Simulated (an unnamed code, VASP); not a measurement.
# VSe2: VASP beside the unnamed code, part 2 of 2

Wanted: the spread between two codes on one cell, functional and k mesh.  Other levels of theory on this material are compared in a session of their own.

VASP 6.6.1 and the unnamed code.

So far: The starting structure; VASP: single point, PBEsol.

The database entry behind the starting cell differs from later determinations by our own check (c about 0.5 % long), so it need not match the best structure at ambient conditions.

## Step 3: unnamed code: single point, PBEsol

Level of this step: the unnamed code beside VASP: Kohn-Sham DFT, plane waves, PBEsol (unnamed code).

The unnamed code runs on its default PAW (the set named soft_2) files.

The same cell, functional, mesh and smearing now go to the unnamed code, which takes its cutoff from its data sets.

input.yaml

```yaml
crystal:
  lattice:
    - [3.3550020656, 0.0, 0.0]
    - [-1.6775010328, 2.9055170186, 0.0]
    - [0.0, 0.0, 24.201]
  atoms:
    - { symbol: Se, position: [0.66666667, 0.33333333, 0.30990455] }
    - { symbol: Se, position: [0.33333333, 0.66666667, 0.43663485] }
    - { symbol: Se, position: [0.66666667, 0.33333333, 0.56336515] }
    - { symbol: Se, position: [0.33333333, 0.66666667, 0.69009545] }
    - { symbol: V, position: [0.0, 0.0, 0.3732697], spin: 2.0 }
    - { symbol: V, position: [0.0, 0.0, 0.6267303], spin: 2.0 }
hamiltonian:
  xc: pbesol
  pseudopotentials: { kind: paw }
magnetization:
  spin_polarized: true
kpoints:
  mp_grid: { grid: [6, 6, 1] }
scf:
  occupations: { method: gaussian, width: 0.05 }
  n_extra_bands: 9
efield:
  axis: 3
  dipole_correction: true
  ramp_width: 0.04
output:
  forces: true
  eigenvalues: true
  write_density: true
  write_potential: true
  elf: true
  volumetric_format: npy
```

On the command line:

```console
> dft run input.yaml --threads 4 --pin off --max-ram 9216MiB --backend cpu --events-out ev --progress --plain --runs-dir out
```

Numbers of over 12 decimals in the logs are rounded to 6 here.

The program printed:

```text
Warning: the band count 54 (scf.n_extra_bands) hosts the net moment |M| = 4.0000 μB (N_el = 90) but caps the reachable moment at 2·n_bands − N_el = 18.0000 μB, below the 57 bands that the automatic rule leaves for it — a moment growing past the seed, or the majority channel's smearing tail, pins there with fewer empty majority states than that count leaves; raise or omit scf.n_extra_bands unless the cap is intended
scf.n_extra_bands = 9 over 45 filled bands (N_el = 90.0): the run solves 54 bands
Engine: dft, aarch64-unknown-linux-gnu
Pseudopotentials: kind: paw
Pseudopotential: Se, paw, valence charge 16, recommended cutoff 420 eV (normal), Se.paw
Pseudopotential: V, paw, valence charge 13, recommended cutoff 420 eV (normal), V.paw
Functional definition: PBEsol
  exchange = pbesol_x
  correlation = pbesol_c
Crystal: 6 atoms, lattice volume = 235.912 Å³
Basis set: ecut = 420 eV, 4641 PW (Γ), exchange–correlation on 48×48×324 points (8 copies of the dense FFT grid, shifted against one another)
Bands: 54, of which v1, the nominal top of the filled ones, is band 45 counted from 1 (44 counted from 0)
Symmetry: 6 space group operations
k-points: 7 of 36 (time reversal used)
Non-local potential: Se, projectors of the file, l = 0: 2, l = 1: 2, l = 2: 3, l = 3: 1
Non-local potential: V, projectors of the file, l = 0: 3, l = 1: 2, l = 2: 3, l = 3: 1
PAW form: soft (Blöchl's): semilocal exchange-correlation on the pseudo side does not see the compensation charge
PAW frozen core: Se, regenerated for the run's functional, and the local potential with it (the file was generated under x = pbe(κ = 0.804, μ = 0.219515), c = pbe(β = 0.066725))
PAW frozen core: V, regenerated for the run's functional, and the local potential with it (the file was generated under x = pbe(κ = 0.804, μ = 0.219515), c = pbe(β = 0.066725))
PAW one-centre angular grid: Se, 590 points (default); XC on 64 Gauss nodes
PAW one-centre angular grid: V, 590 points (default); XC on 64 Gauss nodes
Initial density: superposition of atomic densities (neutral atoms: chi_scale 0, normalization atom)
Starting moments: Σ|m| = 4 μB on 2 of 6 sites
Initial wavefunctions: pseudopotential atomic-orbital guess
Functional: x = pbesol(κ = 0.804, μ = 0.123457), c = pbesol(β = 0.046)
SCF iter   1: F=—  HF=-27473.454546 eV  |F-HF|=—  |Δ(HF+E_count)|=         —  Δρ=4.75e-2 (↑4.75e-2 ↓2.30e-2)  dr2=3.39e0  dr2_m=2.31e0  M=1.222 μB ∫|m|=1.601 μB  β_m=0.43  ethr=3.10e-3  p=0.000 e·Å  D=2.56e-13 V/Å  ΔV_dip=-0.00 eV  dr2_dipole=2.49e-6  V_vac-E_F(+/−)=6.25/6.25 eV  ⟨swp⟩=8.9  Hψ=2933  notcnv=0
Mixer restart at iter 1: flushing history
efield: sawtooth ramp at fractional position 0.9800 (placed from the atoms, in the widest stretch of the axis that holds none; the zero of the levels goes with the place), width 0.0400; the density the first Hamiltonian is built on has a dipole p = 0.000 e·Å; the dipole correction subtracts the counter field D = 2.56e-13 V/Å, which shifts the + side's vacuum level by -0.00 eV against the − side's; the planar-averaged density in the ramp window peaks in size at 6.5e-6 e/Å³
preconditioner: auto → Resta (q_TF=auto, 2.323 Å⁻¹)  ε∞=4.5  [insulator: Δε(μ)=0.153 eV  Ē_g=7.581 eV  σ=0.050 eV  W_gap=0.75  n_scr=58 (ndim 8)  ℏωp=14.1 eV  f_vac=0.487  D(μ)=3.00/eV (n_scr^D=10)  ε∞_Penn≈4.5  vacuum switching on, ρ_ref=4.2e-3 e/Å³]
spin=Collinear: Resta preconditioning applied to the charge; magnetization (m = ρ↑ − ρ↓) channel mixes plain (no charge-response kernel on spin).
SCF iter   2: F=—  HF=-27471.699263 eV  |F-HF|=—  |Δ(HF+E_count)|=    1.76e0  Δρ=2.14e-2 (↑2.14e-2 ↓1.81e-2)  dr2=1.18e0  dr2_m=7.09e-1  M=1.222 μB ∫|m|=1.598 μB  β_m=0.65  ethr=3.10e-3  p=0.000 e·Å  D=1.26e-4 V/Å  ΔV_dip=-0.00 eV  dr2_dipole=2.98e-5  V_vac-E_F(+/−)=6.20/6.21 eV  ⟨swp⟩=2.0  Hψ=1072  notcnv=0  defer=53  κ⁻¹=1.0e0(r=1)
density mixer auto → broyden: gapped, with many states about μ (density of states about μ 1.23 of a free-electron gas's, 58 screened modes)
SCF iter   3: F=—  HF=-27471.452976 eV  |F-HF|=—  |Δ(HF+E_count)|=   2.46e-1  Δρ=9.25e-3 (↑5.87e-3 ↓9.25e-3)  dr2=6.58e-1  dr2_m=7.02e-2  M=1.164 μB ∫|m|=1.462 μB  β_m=0.30  ethr=1.31e-3  p=-0.001 e·Å  D=-5.28e-4 V/Å  ΔV_dip=0.01 eV  dr2_dipole=5.22e-4  V_vac-E_F(+/−)=5.96/5.95 eV  ⟨swp⟩=2.0  Hψ=1005  notcnv=0  defer=53  κ⁻¹=5.1e-2(r=2)
SCF iter   4: F=—  HF=-27471.630870 eV  |F-HF|=—  |Δ(HF+E_count)|=         —  Δρ=3.87e-3 (↑3.83e-3 ↓3.87e-3)  dr2=1.80e-1  dr2_m=2.18e-2  M=1.038 μB ∫|m|=1.253 μB  β_m=0.57  ethr=7.31e-4  p=0.007 e·Å  D=5.05e-3 V/Å  ΔV_dip=-0.12 eV  dr2_dipole=6.39e-2  V_vac-E_F(+/−)=5.49/5.61 eV  ⟨swp⟩=2.4  Hψ=1027  notcnv=0  defer=56
Mixer restart at iter 4: flushing history
SCF iter   5: F=—  HF=-27471.656634 eV  |F-HF|=—  |Δ(HF+E_count)|=   2.58e-2  Δρ=5.22e-3 (↑5.22e-3 ↓2.45e-3)  dr2=8.90e-1  dr2_m=2.25e-2  M=1.055 μB ∫|m|=1.307 μB  β_m=0.72  ethr=2.00e-4  p=-0.021 e·Å  D=-1.62e-2 V/Å  ΔV_dip=0.39 eV  dr2_dipole=4.88e-1  V_vac-E_F(+/−)=5.68/5.29 eV  ⟨swp⟩=2.1  Hψ=997  notcnv=0  defer=56  κ⁻¹=1.0e0(r=1)
[...]
SCF iter  25: F=—  HF=-27471.650929 eV  |F-HF|=—  |Δ(HF+E_count)|=   2.97e-6  Δρ=2.29e-5 (↑2.29e-5 ↓2.00e-5)  dr2=1.15e-5  dr2_m=5.01e-7  M=1.221 μB ∫|m|=1.614 μB  β_m=1.00  ethr=6.67e-9  p=0.000 e·Å  D=5.35e-5 V/Å  ΔV_dip=-0.00 eV  dr2_dipole=4.91e-6  V_vac-E_F(+/−)=5.09/5.09 eV  ⟨swp⟩=1.2  Hψ=887  notcnv=0  defer=56  κ⁻¹=1.0e0(r=1)
SCF iter  26: F=—  HF=-27471.650929 eV  |F-HF|=—  |Δ(HF+E_count)|=   2.09e-7  Δρ=1.67e-5 (↑1.04e-5 ↓1.67e-5)  dr2=2.82e-6  dr2_m=6.05e-8  M=1.221 μB ∫|m|=1.614 μB  β_m=1.00  ethr=6.67e-9  p=-0.000 e·Å  D=-2.94e-6 V/Å  ΔV_dip=0.00 eV  dr2_dipole=9.02e-8  V_vac-E_F(+/−)=5.09/5.09 eV  ⟨swp⟩=1.2  Hψ=761  notcnv=0  defer=56  κ⁻¹=4.1e-3(r=2)
SCF iter  27: F=—  HF=-27471.650932 eV  |F-HF|=—  |Δ(HF+E_count)|=   2.47e-6  Δρ=7.00e-6 (↑4.40e-6 ↓7.00e-6)  dr2=2.42e-7  dr2_m=2.90e-8  M=1.220 μB ∫|m|=1.612 μB  β_m=1.00  ethr=3.13e-9  p=-0.000 e·Å  D=-6.24e-7 V/Å  ΔV_dip=0.00 eV  dr2_dipole=5.36e-11  V_vac-E_F(+/−)=5.09/5.09 eV  ⟨swp⟩=2.0  Hψ=1018  notcnv=0  defer=56  κ⁻¹=4.0e-4(r=3)
SCF iter  28: F=—  HF=-27471.650932 eV  |F-HF|=—  |Δ(HF+E_count)|=   9.91e-8  Δρ=3.96e-6 (↑3.37e-6 ↓3.96e-6)  dr2=1.58e-7  dr2_m=1.13e-8  M=1.220 μB ∫|m|=1.613 μB  β_m=1.00  ethr=2.69e-10  p=-0.000 e·Å  D=-4.49e-7 V/Å  ΔV_dip=0.00 eV  dr2_dipole=4.42e-9  V_vac-E_F(+/−)=5.09/5.09 eV  ⟨swp⟩=2.4  Hψ=1000  notcnv=0  defer=56  κ⁻¹=3.4e-4(r=4)
SCF iter  29: F=—  HF=-27471.650932 eV  |F-HF|=—  |Δ(HF+E_count)|=   5.08e-8  Δρ=2.91e-6 (↑2.21e-6 ↓2.91e-6)  dr2=9.89e-8  dr2_m=1.90e-9  M=1.220 μB ∫|m|=1.613 μB  β_m=1.00  ethr=1.76e-10  p=0.000 e·Å  D=2.22e-6 V/Å  ΔV_dip=-0.00 eV  dr2_dipole=8.07e-9  V_vac-E_F(+/−)=5.08/5.08 eV  ⟨swp⟩=2.0  Hψ=990  notcnv=0  defer=56  κ⁻¹=1.4e-4(r=5)
SCF iter  30: F=—  HF=-27471.650932 eV  |F-HF|=—  |Δ(HF+E_count)|=   7.51e-8  Δρ=2.07e-6 (↑2.07e-6 ↓9.92e-7)  dr2=3.92e-8  dr2_m=1.89e-9  M=1.221 μB ∫|m|=1.613 μB  β_m=1.00  ethr=1.10e-10  p=0.000 e·Å  D=1.83e-6 V/Å  ΔV_dip=-0.00 eV  dr2_dipole=5.33e-9  V_vac-E_F(+/−)=5.08/5.08 eV  ⟨swp⟩=2.0  Hψ=919  notcnv=0  defer=56  κ⁻¹=1.7e-5(r=6)
SCF iter  31: F=—  HF=-27471.650932 eV  |F-HF|=—  |Δ(HF+E_count)|=   2.68e-8  Δρ=5.55e-7 (↑5.55e-7 ↓4.96e-7)  dr2=2.91e-9  dr2_m=2.54e-10  M=1.220 μB ∫|m|=1.613 μB  β_m=1.00  ethr=4.35e-11  p=-0.000 e·Å  D=-6.92e-7 V/Å  ΔV_dip=0.00 eV  dr2_dipole=6.46e-10  V_vac-E_F(+/−)=5.08/5.08 eV  ⟨swp⟩=2.0  Hψ=965  notcnv=0  defer=56  κ⁻¹=2.1e-6(r=7)
SCF iter  32: F=-27471.650932 eV  HF=-27471.650932 eV  |F-HF|=1.38e-8  |Δ(HF+E_count)|=   1.73e-9  Δρ=1.25e-6 (↑1.25e-6 ↓6.29e-7)  dr2=1.52e-8  dr2_m=2.85e-10  M=1.220 μB ∫|m|=1.613 μB  ethr=3.24e-12  p=-0.000 e·Å  D=-2.04e-7 V/Å  ΔV_dip=0.00 eV  dr2_dipole=7.98e-10  V_vac-E_F(+/−)=5.08/5.08 eV  ⟨swp⟩=11.7  Hψ=4855  notcnv=0
SCF 1 converged in 32 iterations: F = -27471.650932 eV  dr2 = 1.52e-8
  greatest PAW one-centre occupation: 1.000 electrons in one spin orbital (limit 2), on the Se atom at site 1 (counted from 0), in its partial waves of l = 2
WARN: The output density's exchange-correlation potential varies sharply where the density is thin. Do not read a vacuum level from v_tot or v_xc, or from such a field of the output density. On a cell that repeats whose density bears no net charge and no dipole along the vacuum's axis use v_es (v_loc + v_h of the components); under efield.dipole_correction with no amplitude use v_es + v_field, which holds any externa [...]
this state was not tested for a lower state beside it, because the mixer in use, unlike msr1, does not test its closes by its own steps (another_mixer; see scf.mixing.algorithm and scf.lower_state_search)
SCF converged after 32 iterations
Magnetization: 1.2205 μB (45.6102 up, 44.3898 down)
Absolute magnetization: 1.6055 μB (∫|ρ↑−ρ↓|, with the PAW one-centre terms)
Spin contamination: 0.0358 ħ² per cell (⟨S²⟩ above its minimum at these occupations)
Per-site moments (μB) at R_I (Å): [(-0.031582, 1.019103), (-0.033548, 1.019103), (-0.033550, 1.019103), (-0.031585, 1.019103), (0.588400, 1.019103), (0.588394, 1.019103)]
Free energy (F): -27471.650932 eV
Harris-Foulkes:  -27471.650932 eV  (|F-HF|=1.38e-8)
Internal energy: -27471.647118 eV  (E = F + TS)
E sigma→0 (E₀):  -27471.649025 eV
Entropy (-TS):   -0.003814 eV (-0.636 meV/atom)
Fermi energy:    2.936107 eV
Dipole field:    D = 0.000035 V/Å  (p = 0.000045 e·Å, saw-weighted, corrected)
Work function:   Φ+ = 5.0839 eV   Φ− = 5.0848 eV
Levels:          The Fermi level and band energies are counted from a zero that moves with the ramp; work functions are not
--- Per-component energies (eV) ---
  E_band       = -2544.400071
  E_kinetic    = 1146.068956
  E_local      = -93996.336519  (includes V_loc(G=0)·N_el)
  E_nonlocal   = -2458.324693
  E_hartree    = 46504.915670
  E_xc         = -672.719488
  E_vxc        = -722.572830  (∫ρ·V_xc dr)
  E_paw        = -9643.924655  (= ΣΔE_a)
  E_vpaw       = 476.949122  (= ΣTr[D̂ρ^β])
  E_aug_tail   = -0.001685  (compensation charges beyond the density's cutoff)
  E_efield     = 0.000000  (sawtooth field / dipole correction)
  E_vefield    = 0.000000  (∫n·V_field dr)
  E_ewald      = 31644.342135
  E_core_change = 4.333160  (= ΣΔE_core)
  E_smearing   = -0.003814  (= −TS)
  E_closure    = -0.000000  (closes the sum)
  Σ components = -27471.650932   (vs F -27471.650932, Δ=0.00e0)
--- Forces (eV/Å), atoms counted from 1 ---
  atom   1  Se    -0.00000000     0.00000000    -0.18035535
  atom   2  Se     0.00000000    -0.00000000     0.13694659
  atom   3  Se    -0.00000000     0.00000000    -0.13695909
  atom   4  Se     0.00000000    -0.00000000     0.18036735
  atom   5  V      0.00000000    -0.00000000     0.09269450
  atom   6  V     -0.00000000     0.00000000    -0.09269360
  max |Σ_I F_I| component: 4.07e-7 eV/Å
--- Band table (eV; the first three rows and the last of 14) ---
  k-point 0 ↑: bands = [... 41 lower, 2.4587, 2.4621, 2.4621, 2.6473, 3.1249, 3.6358, 3.6358, 3.7197, ... 5 higher]
  k-point 1 ↑: bands = [... 41 lower, 1.9035, 1.9449, 1.9872, 2.4720, 2.6331, 3.5088, 3.8505, 3.8605, ... 5 higher]
  k-point 2 ↑: bands = [... 41 lower, 1.2763, 1.6221, 1.7161, 2.0476, 2.2148, 3.5695, 3.6266, 3.6347, ... 5 higher]
  k-point 6 ↓: bands = [... 41 lower, 0.1377, 0.3468, 0.3468, 3.9014, 3.9034, 3.9470, 3.9470, 4.1488, ... 5 higher]
```

Elapsed: 14 s, on 4 threads of Arm Neoverse V1, shared host; peak memory 0.71 GiB.

## Step 4: Comparison

Known differences besides the potentials themselves: the data sets hold 90 valence electrons in the unnamed code (default PAW (the set named soft_2) files) and 34 in VASP; the cutoff is 420 eV in the unnamed code and 350 eV in VASP (PREC = Normal); the unnamed code makes its cores anew for this functional, VASP keeps those of its PBE data sets; site moments are counted in spheres of each program's own size. Total energies have different zeros and are not compared.

Compared:

| quantity | unnamed code | VASP | difference |
| --- | --- | --- | --- |
| total moment (μB) | 1.22 | 1.22 | 0.00 |
| moment on V5 (μB) | 0.59 | 0.67 | -0.08 |
| moment on V6 (μB) | 0.59 | 0.67 | -0.08 |
| work function, lower of the two faces (eV) | 5.08 | 5.11 | -0.02 |
| work function, higher of the two faces (eV) | 5.08 | 5.11 | -0.02 |

Forces (eV/Å; atoms numbered as in POSCAR):

| atom | unnamed code x, y, z | VASP x, y, z |
| --- | --- | --- |
| Se1 | 0.000, 0.000, -0.180 | 0.000, 0.000, -0.168 |
| Se2 | 0.000, 0.000, 0.137 | 0.000, 0.000, 0.127 |
| Se3 | 0.000, 0.000, -0.137 | 0.000, 0.000, -0.127 |
| Se4 | 0.000, 0.000, 0.180 | 0.000, 0.000, 0.168 |
| V5 | 0.000, 0.000, 0.093 | 0.000, 0.000, 0.094 |
| V6 | 0.000, 0.000, -0.093 | 0.000, 0.000, -0.094 |

The forces differ by 5.2 meV/Å r.m.s., which is 6.8 % of the r.m.s. force of 0.08 eV/Å (both taken over all components). VASP's log warns that it found no field-free region in the vacuum, so its work functions are uncertain.

## Step 5: What came out

- r.m.s. force difference (single point, PBEsol): 5.2 meV/Å

**Reading.** The r.m.s. force difference is 5.2 meV/Å (single point, PBEsol), within the 12 meV/Å picked in this series as the mark of a large difference. 8 further runs of this series are not shown here. Such differences can come from data sets, numerical settings and the points named under the comparisons, not from the functional's error against experiment.

[Lines on the potential files, build, host, timing and source positions are cut from VASP's logs without a mark.]

[Logs are printed without paths, hosts, clocks, repeated set-up lines and the standing remarks that a program may print on its own settings, such as how far it seeks lower states.]

[Hosts, paths, dates, database ids (printed as entryN), source tags and the programs' standing remarks are cut or masked in the printed files.]
